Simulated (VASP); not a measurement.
**Relaxed cell of ScS: a test of cutoff and mesh**

Aim: test the relaxed volume of ScS against cutoff and mesh. The starting structure is a measured crystal structure from the Crystallography Open Database.

Method: Kohn-Sham DFT with plane waves and PAW; PBEsol, in VASP 6.6.1.

The database entry behind the starting cell differs from later determinations by our own check (about 0.5 % short, Sc-poor sample), so it need not match the best structure at ambient conditions.

### 1. The starting structure

It takes space group Fm-3m (No. 225, cubic). Conventional cell: a = 5.166 Å, b = 5.166 Å, c = 5.166 Å, α = 90.00°, β = 90.00°, γ = 90.00°. Nearest to Sc lie 6 S at 2.58 Å. S has 6 Sc at 2.58 Å nearest. Farther neighbours and most contacts between anions are not listed.

As a file:

```xyz
2
Lattice="0.0000 2.5830 2.5830 2.5830 0.0000 2.5830 2.5830 2.5830 0.0000" Properties=species:S:1:pos:R:3 pbc="T T T"
Sc    2.5830    2.5830    2.5830
S     0.0000    0.0000    0.0000
```

### 2. Reference relaxation

Input file INCAR:

```
SYSTEM = ScS
PREC = Accurate
ENCUT = 450
EDIFF = 1E-06
NELM = 100
ISMEAR = 1
SIGMA = 0.1
LREAL = .FALSE.
ALGO = Normal
GGA = PS
NBANDS = 14
LORBIT = 11
LWAVE = .FALSE.
LCHARG = .FALSE.
KPAR = 2
IBRION = 2
NSW = 50
ISIF = 3
EDIFFG = -0.01
```

Input file POSCAR:

```
ScS
1.0
    0.0000000000      2.5830000000      2.5830000000
    2.5830000000      0.0000000000      2.5830000000
    2.5830000000      2.5830000000      0.0000000000
Sc S
1 1
Direct
    0.5000000000      0.5000000000      0.5000000000
    0.0000000000      0.0000000000      0.0000000000
```

Input file KPOINTS:

```
Automatic mesh
0
Gamma
10 10 10
0 0 0
```

The projector-augmented-wave data sets are Sc_sv and S (PBE family, release 64).

On the command line:

```sh
$ mpirun -np 2 vasp_std
```

Output:

```text
[banner, memory and clock lines left out]
running    2 mpi-ranks, on    1 nodes
 distrk:  each k-point on    1 cores,    2 groups
 distr:  one band on    1 cores,    1 groups

 POSCAR found type information on POSCAR ScS
 POSCAR found :  2 types and       2 ions
|                                                                             |
|               ----> ADVICE to this user running VASP <----                  |
|                                                                             |
|     You enforced a specific xc type in the INCAR file but a different       |
|     [... a line on the potential file left out ...]
|     I HOPE YOU KNOW WHAT YOU ARE DOING!                                     |
|                                                                             |

 LDA part: xc-table for (Slater+PW92), standard interpolation
 POSCAR, INCAR and KPOINTS ok, starting setup
 FFT: planning ... GRIDC
 FFT: planning ... GRID_SOFT
 FFT: planning ... GRID
 WAVECAR not read
 entering main loop
       N       E                     dE             d eps       ncg     rms          rms(c)
DAV:   1     0.146156611394E+03    0.14616E+03   -0.76978E+03  1348   0.106E+03
DAV:   2    -0.753039062261E+01   -0.15369E+03   -0.14808E+03  1330   0.368E+02
DAV:   3    -0.161606236820E+02   -0.86302E+01   -0.83796E+01  2044   0.852E+01
DAV:   4    -0.163742300884E+02   -0.21361E+00   -0.21295E+00  1656   0.115E+01
DAV:   5    -0.163795852119E+02   -0.53551E-02   -0.53540E-02  1902   0.168E+00    0.996E+00
DAV:   6    -0.150098279792E+02    0.13698E+01   -0.37620E+00  2144   0.247E+01    0.432E+00
DAV:   7    -0.149749126630E+02    0.34915E-01   -0.15147E-01  1986   0.375E+00    0.264E+00
DAV:   8    -0.149653779238E+02    0.95347E-02   -0.33019E-02  1620   0.159E+00    0.796E-01
DAV:   9    -0.149640903118E+02    0.12876E-02   -0.33761E-03  2070   0.689E-01    0.317E-01
DAV:  10    -0.149641145866E+02   -0.24275E-04   -0.28197E-04  1916   0.183E-01    0.606E-02
DAV:  11    -0.149640986447E+02    0.15942E-04   -0.88729E-05  2058   0.135E-01    0.263E-02
DAV:  12    -0.149640975324E+02    0.11123E-05   -0.62309E-06  2008   0.312E-02    0.128E-02
DAV:  13    -0.149640972606E+02    0.27187E-06   -0.57830E-07   730   0.135E-02
   1 F= -.14964097E+02 E0= -.14964312E+02  d E =-.149641E+02
 curvature:   0.00 expect dE= 0.000E+00 dE for cont linesearch  0.000E+00
 trial: gam= 0.00000 g(F)=  0.137E-58 g(S)=  0.282E-02 ort = 0.000E+00 (trialstep = 0.100E+01)
 search vector abs. value=  0.282E-02
 bond charge predicted
       N       E                     dE             d eps       ncg     rms          rms(c)
DAV:   1    -0.149883138634E+02   -0.24216E-01   -0.67908E-01  1568   0.115E+01    0.124E+00
DAV:   2    -0.149677280960E+02    0.20586E-01   -0.47083E-02  1616   0.319E+00    0.397E-01
DAV:   3    -0.149646250786E+02    0.31030E-02   -0.87008E-03  2072   0.991E-01    0.125E-01
DAV:   4    -0.149645186570E+02    0.10642E-03   -0.27824E-04  1542   0.161E-01    0.110E-01
DAV:   5    -0.149645144587E+02    0.41983E-05   -0.30213E-05  1744   0.631E-02    0.143E-02
DAV:   6    -0.149645144733E+02   -0.14585E-07   -0.17860E-06  1386   0.108E-02
   2 F= -.14964514E+02 E0= -.14964716E+02  d E =-.417213E-03
 trial-energy change:   -0.000417  1 .order   -0.000436   -0.002815    0.001944
 step:   0.5859(harm=  0.5915)  dis= 0.00000  next Energy=   -14.964918 (dE=-0.821E-03)
 bond charge predicted
       N       E                     dE             d eps       ncg     rms          rms(c)
DAV:   1    -0.149690234906E+02   -0.45090E-02   -0.11747E-01  1574   0.481E+00    0.512E-01
DAV:   2    -0.149654825551E+02    0.35409E-02   -0.82513E-03  1610   0.134E+00    0.165E-01
DAV:   3    -0.149649547087E+02    0.52785E-03   -0.14556E-03  2072   0.397E-01    0.491E-02
DAV:   4    -0.149649311085E+02    0.23600E-04   -0.52633E-05  1620   0.708E-02    0.448E-02
DAV:   5    -0.149649247511E+02    0.63575E-05   -0.47016E-06  1660   0.243E-02    0.691E-03
DAV:   6    -0.149649243717E+02    0.37933E-06   -0.36748E-07   742   0.505E-03
   3 F= -.14964924E+02 E0= -.14965132E+02  d E =-.827111E-03
 curvature:  -0.30 expect dE=-0.267E-07 dE for cont linesearch -0.267E-07
 trial: gam= 0.00000 g(F)=  0.105E-58 g(S)=  0.902E-07 ort =-0.159E-04 (trialstep = 0.917E+00)
 search vector abs. value=  0.903E-07
 reached required accuracy - stopping structural energy minimisation
```

Run time: 28 s. Hardware: 2 MPI ranks of AMD EPYC 7R43, shared host; peak memory 0.26 GiB.

The logs omit lines about the potential files and the build; timing stands in the text.

OUTCAR, selected parts (step 2):

```text
ion  position               nearest neighbor table
   1  0.500  0.500  0.500-   2 2.58   2 2.58   2 2.58   2 2.58   2 2.58   2 2.58
   2  0.000  0.000  0.000-   1 2.58   1 2.58   1 2.58   1 2.58   1 2.58   1 2.58

  LATTYP: Found a face centered cubic cell.
 ALAT       =     5.1660000000

 Subroutine GETGRP returns: Found 48 space group operations
 (whereof 48 operations were pure point group operations)

The static configuration has the point symmetry O_h .

 Found     47 irreducible k-points:

   k-points           NKPTS =     47   k-points in BZ     NKDIM =     47   number of bands    NBANDS=     14

   dimension x,y,z NGX =    28 NGY =   28 NGZ =   28
   dimension x,y,z NGXF=    56 NGYF=   56 NGZF=   56

   ENCUT  =  450.0 eV  33.07 Ry    5.75 a.u.   6.32  6.32  6.32*2*pi/ulx,y,z

   NELECT =      17.0000    total number of electrons

 k-points in reciprocal lattice and weights: Automatic mesh
   0.00000000  0.00000000  0.00000000       0.001
   0.10000000  0.00000000  0.00000000       0.008
   0.20000000  0.00000000  0.00000000       0.008
   0.30000000  0.00000000  0.00000000       0.008
   0.40000000  0.00000000  0.00000000       0.008
   0.50000000  0.00000000  0.00000000       0.004
   0.10000000  0.10000000  0.00000000       0.006
   0.20000000  0.10000000  0.00000000       0.024
   0.30000000  0.10000000  0.00000000       0.024
[...]
-0.30000000  0.40000000  0.20000000       0.024
  -0.30000000  0.50000000  0.20000000       0.012

 average (electrostatic) potential at core
       1 -43.7405       2 -85.3255

 E-fermi :   7.7910

 k-point     1 :       0.0000    0.0000    0.0000
  band No.  band energies     occupation
    ...
      7       4.8051      2.00000
      8       4.8051      2.00000
      9       7.3977      2.00000
     10       7.3977      2.00000
     11       7.3977      2.00000
     12       7.9253     -0.06724
     13       7.9253     -0.06724
     14      10.3980      0.00000

 k-point     2 :       0.1000    0.0000    0.0000
  band No.  band energies     occupation
    ...
      7       4.4454      2.00000
      8       4.4454      2.00000
      9       7.5813      2.01154
     10       7.5813      2.01154
     11       7.6068      2.02578
     12       8.4074     -0.00000
     13       8.4074     -0.00000
     14      10.9446      0.00000

 k-point     3 :       0.2000    0.0000    0.0000
  band No.  band energies     occupation
    ...
      4     -20.9913      2.00000
      5      -7.4304      2.00000
      6       2.7542      2.00000
      7       3.7856      2.00000
      8       3.7856      2.00000
      9       7.9087     -0.07016
     10       8.0120     -0.00766
     11       8.0120     -0.00766
     12       9.5092     -0.00000
     13       9.5092     -0.00000
    ...

  Total        0.0011163      0.0011163      0.0011163     -0.0000000     -0.0000000      0.0000000
  in kB        0.0523279      0.0523279      0.0523279     -0.0000000     -0.0000000      0.0000000
  external PRESSURE =       0.0523279 kB  Pullay stress =       0.0000000 kB

  energy-cutoff  :      450.00
  volume of cell :       34.18
      direct lattice vectors                 reciprocal lattice vectors
    -0.000000000  2.575799593  2.575799593    -0.194114481  0.194114481  0.194114481
     2.575799593  0.000000000  2.575799593     0.194114481 -0.194114481  0.194114481
     2.575799593  2.575799593  0.000000000     0.194114481  0.194114481 -0.194114481

 POSITION                                       TOTAL-FORCE (eV/Angst)
 -----------------------------------------------------------------------------------
      2.57580      2.57580      2.57580        -0.000000      0.000000      0.000000
      0.00000      0.00000      0.00000         0.000000     -0.000000     -0.000000
 -----------------------------------------------------------------------------------
    total drift:                                0.000000      0.000000      0.000000

  FREE ENERGIE OF THE ION-ELECTRON SYSTEM (eV)
  ---------------------------------------------------
  free  energy   TOTEN  =       -14.9649243717 eV

  energy  without entropy=      -14.9655469339  energy(sigma->0) =      -14.96513189

 reached required accuracy - stopping structural energy minimisation

 total charge
# of ion       s       p       d       tot
------------------------------------------
    1        2.162   6.147   1.218   9.527
    2        1.307   2.473   0.000   3.779
--------------------------------------------------
tot          3.469   8.620   1.218  13.306

[... 3 further parts left out ...]
```

This run has no spin polarisation. Its electron count is odd, so without a moment it is a metal by construction. The PAW data sets were made with PBE, which is usual practice but a small mismatch for other functionals. The run keeps the 48 symmetry operations of its start, so it cannot find a distortion of lower symmetry.

The reference relaxation ends at 17.090 Å³ an atom.

### 3. Relaxation with a cutoff of 260 eV

Against step 2 the input has ENCUT = 260.

INCAR, as its differences from that of step 2:

```diff
@@ -2,3 +2,3 @@
 PREC = Accurate
-ENCUT = 450
+ENCUT = 260
 EDIFF = 1E-06
```

POSCAR is that of step 2.

KPOINTS is that of step 2.

On the command line:

```sh
$ mpirun -np 2 vasp_std
```

Output:

```text
[banner, memory and clock lines left out]
running    2 mpi-ranks, on    1 nodes
[...]
[... a notice as in an earlier step ...]

 LDA part: xc-table for (Slater+PW92), standard interpolation
 POSCAR, INCAR and KPOINTS ok, starting setup
[...]
entering main loop
       N       E                     dE             d eps       ncg     rms          rms(c)
DAV:   1     0.996998334190E+02    0.99700E+02   -0.61118E+03  1420   0.712E+02
DAV:   2    -0.104947924089E+02   -0.11019E+03   -0.10579E+03  1356   0.304E+02
DAV:   3    -0.162016926885E+02   -0.57069E+01   -0.55793E+01  1898   0.623E+01
DAV:   4    -0.163513467075E+02   -0.14965E+00   -0.14941E+00  1588   0.981E+00
[...]
DAV:  11    -0.149469140559E+02    0.18062E-04   -0.10220E-04  2028   0.135E-01    0.249E-02
DAV:  12    -0.149469122274E+02    0.18285E-05   -0.73752E-06  1932   0.328E-02    0.121E-02
DAV:  13    -0.149469119112E+02    0.31613E-06   -0.77415E-07   964   0.135E-02
   1 F= -.14946912E+02 E0= -.14947123E+02  d E =-.149469E+02
[...]
DAV:   5    -0.149483453489E+02    0.45997E-04   -0.13925E-04  1614   0.123E-01    0.171E-02
DAV:   6    -0.149483434747E+02    0.18742E-05   -0.10094E-05  1888   0.241E-02    0.157E-02
DAV:   7    -0.149483432950E+02    0.17970E-06   -0.34083E-07   736   0.844E-03
   2 F= -.14948343E+02 E0= -.14948524E+02  d E =-.143138E-02
 trial-energy change:   -0.001431  1 .order   -0.001321   -0.012946    0.010305
 step:   0.5638(harm=  0.5568)  dis= 0.00000  next Energy=   -14.950581 (dE=-0.367E-02)
[...]
N       E                     dE             d eps       ncg     rms          rms(c)
DAV:   1    -0.149715366724E+02   -0.23193E-01   -0.59512E-01  1556   0.105E+01    0.116E+00
DAV:   2    -0.149534095950E+02    0.18127E-01   -0.42168E-02  1610   0.289E+00    0.367E-01
DAV:   3    -0.149507361174E+02    0.26735E-02   -0.70336E-03  2044   0.841E-01    0.119E-01
DAV:   4    -0.149506162162E+02    0.11990E-03   -0.27722E-04  1690   0.156E-01    0.108E-01
DAV:   5    -0.149505944758E+02    0.21740E-04   -0.23087E-05  1510   0.461E-02    0.936E-03
DAV:   6    -0.149505938743E+02    0.60148E-06   -0.23165E-06  1458   0.104E-02
   3 F= -.14950594E+02 E0= -.14950789E+02  d E =-.368196E-02
[...]
reached required accuracy - stopping structural energy minimisation
```

It took 12 s on 2 MPI ranks; peak memory 0.19 GiB.

Parts of OUTCAR (step 3):

```text
  Total        0.0015005      0.0015005      0.0015005      0.0000000     -0.0000000      0.0000000
  in kB        0.0709675      0.0709675      0.0709675      0.0000000     -0.0000000      0.0000000
  external PRESSURE =       0.0709675 kB  Pullay stress =       0.0000000 kB

 POSITION                                       TOTAL-FORCE (eV/Angst)
 -----------------------------------------------------------------------------------
      2.56814      2.56814      2.56814         0.000000      0.000000      0.000000
      0.00000      0.00000      0.00000        -0.000000     -0.000000     -0.000000
 -----------------------------------------------------------------------------------
    total drift:                                0.000000      0.000000      0.000000

  FREE ENERGIE OF THE ION-ELECTRON SYSTEM (eV)
  ---------------------------------------------------
  free  energy   TOTEN  =       -14.9505938743 eV

  energy  without entropy=      -14.9511788688  energy(sigma->0) =      -14.95078887

[... 2 parts as in an earlier step ...]

[... 2 further parts left out ...]
[key lines of the parts left out:]
E-fermi :   7.8844
```

With a cutoff of 260 eV the cell ends at 16.938 Å³ an atom, -0.89 % from the reference.

### 4. Relaxation with a 5×5×5 mesh

Against step 2 the input has a 5×5×5 mesh.

INCAR, as its differences from that of step 3:

```diff
@@ -2,3 +2,3 @@
 PREC = Accurate
-ENCUT = 260
+ENCUT = 450
 EDIFF = 1E-06
```

POSCAR is that of step 3.

Input file KPOINTS:

```
Automatic mesh
0
Gamma
5 5 5
0 0 0
```

On the command line:

```sh
$ mpirun -np 2 vasp_std
```

Output:

```text
[... set-up lines as in an earlier step ...]
 entering main loop
       N       E                     dE             d eps       ncg     rms          rms(c)
DAV:   1     0.149529197776E+03    0.14953E+03   -0.77044E+03   280   0.109E+03
DAV:   2    -0.679377904047E+01   -0.15632E+03   -0.15020E+03   288   0.368E+02
DAV:   3    -0.161876756973E+02   -0.93939E+01   -0.91919E+01   448   0.885E+01
DAV:   4    -0.163833476913E+02   -0.19567E+00   -0.19328E+00   352   0.105E+01
[...]
DAV:  11    -0.149630966983E+02    0.40079E-04   -0.21798E-04   428   0.217E-01    0.271E-02
DAV:  12    -0.149630942542E+02    0.24440E-05   -0.15366E-05   430   0.531E-02    0.127E-02
DAV:  13    -0.149630939464E+02    0.30783E-06   -0.86891E-07   182   0.144E-02
   1 F= -.14963094E+02 E0= -.14961356E+02  d E =-.149631E+02
[...]
N       E                     dE             d eps       ncg     rms          rms(c)
DAV:   1    -0.149786430271E+02   -0.15549E-01   -0.43033E-01   340   0.920E+00    0.991E-01
[...]
DAV:   4    -0.149633666498E+02    0.71982E-04   -0.19835E-04   336   0.136E-01    0.896E-02
DAV:   5    -0.149633649198E+02    0.17300E-05   -0.19603E-05   308   0.465E-02    0.941E-03
DAV:   6    -0.149633649306E+02   -0.10838E-07   -0.17371E-06   246   0.124E-02
   2 F= -.14963365E+02 E0= -.14961638E+02  d E =-.270984E-03
 trial-energy change:   -0.000271  1 .order   -0.000268   -0.001797    0.001261
 step:   0.5877(harm=  0.5877)  dis= 0.00000  next Energy=   -14.963622 (dE=-0.528E-03)
[...]
N       E                     dE             d eps       ncg     rms          rms(c)
DAV:   1    -0.149662404445E+02   -0.28755E-02   -0.73613E-02   340   0.381E+00    0.409E-01
DAV:   2    -0.149639703021E+02    0.22701E-02   -0.53940E-03   340   0.108E+00    0.129E-01
DAV:   3    -0.149636467664E+02    0.32354E-03   -0.84188E-04   428   0.290E-01    0.388E-02
DAV:   4    -0.149636292827E+02    0.17484E-04   -0.40921E-05   362   0.628E-02    0.374E-02
DAV:   5    -0.149636247089E+02    0.45738E-05   -0.27641E-06   308   0.175E-02    0.498E-03
DAV:   6    -0.149636243150E+02    0.39395E-06   -0.35286E-07   146   0.521E-03
   3 F= -.14963624E+02 E0= -.14961893E+02  d E =-.530369E-03
[...]
reached required accuracy - stopping structural energy minimisation
```

Wall time 9 s (2 MPI ranks); peak memory 0.24 GiB.

Parts of OUTCAR (step 4):

```text
  Total        0.0010265      0.0010265      0.0010265     -0.0000000      0.0000000      0.0000000
  in kB        0.0480397      0.0480397      0.0480397     -0.0000000      0.0000000      0.0000000
  external PRESSURE =       0.0480397 kB  Pullay stress =       0.0000000 kB

 POSITION                                       TOTAL-FORCE (eV/Angst)
 -----------------------------------------------------------------------------------
      2.57723      2.57723      2.57723         0.000000      0.000000      0.000000
     -0.00000      0.00000      0.00000        -0.000000     -0.000000     -0.000000
 -----------------------------------------------------------------------------------
    total drift:                                0.000000      0.000000      0.000000

  FREE ENERGIE OF THE ION-ELECTRON SYSTEM (eV)
  ---------------------------------------------------
  free  energy   TOTEN  =       -14.9636243150 eV

  energy  without entropy=      -14.9584293751  energy(sigma->0) =      -14.96189267

[... 1 part as in an earlier step ...]

[... 3 further parts left out ...]
[key lines of the parts left out:]
E-fermi :   7.8538
```

With a 5×5×5 mesh the cell ends at 17.118 Å³ an atom, +0.17 % from the reference.

(Continued in part 2 of 2.)

[Lines on the potential files, build, host, timing and source positions are cut from VASP's logs without a mark.]

[Logs are printed without paths, hosts, clocks, repeated set-up lines and the standing remarks that a program may print on its own settings, such as how far it seeks lower states.]

[Hosts, paths, dates, database ids (printed as entryN), source tags and the programs' standing remarks are cut or masked in the printed files.]
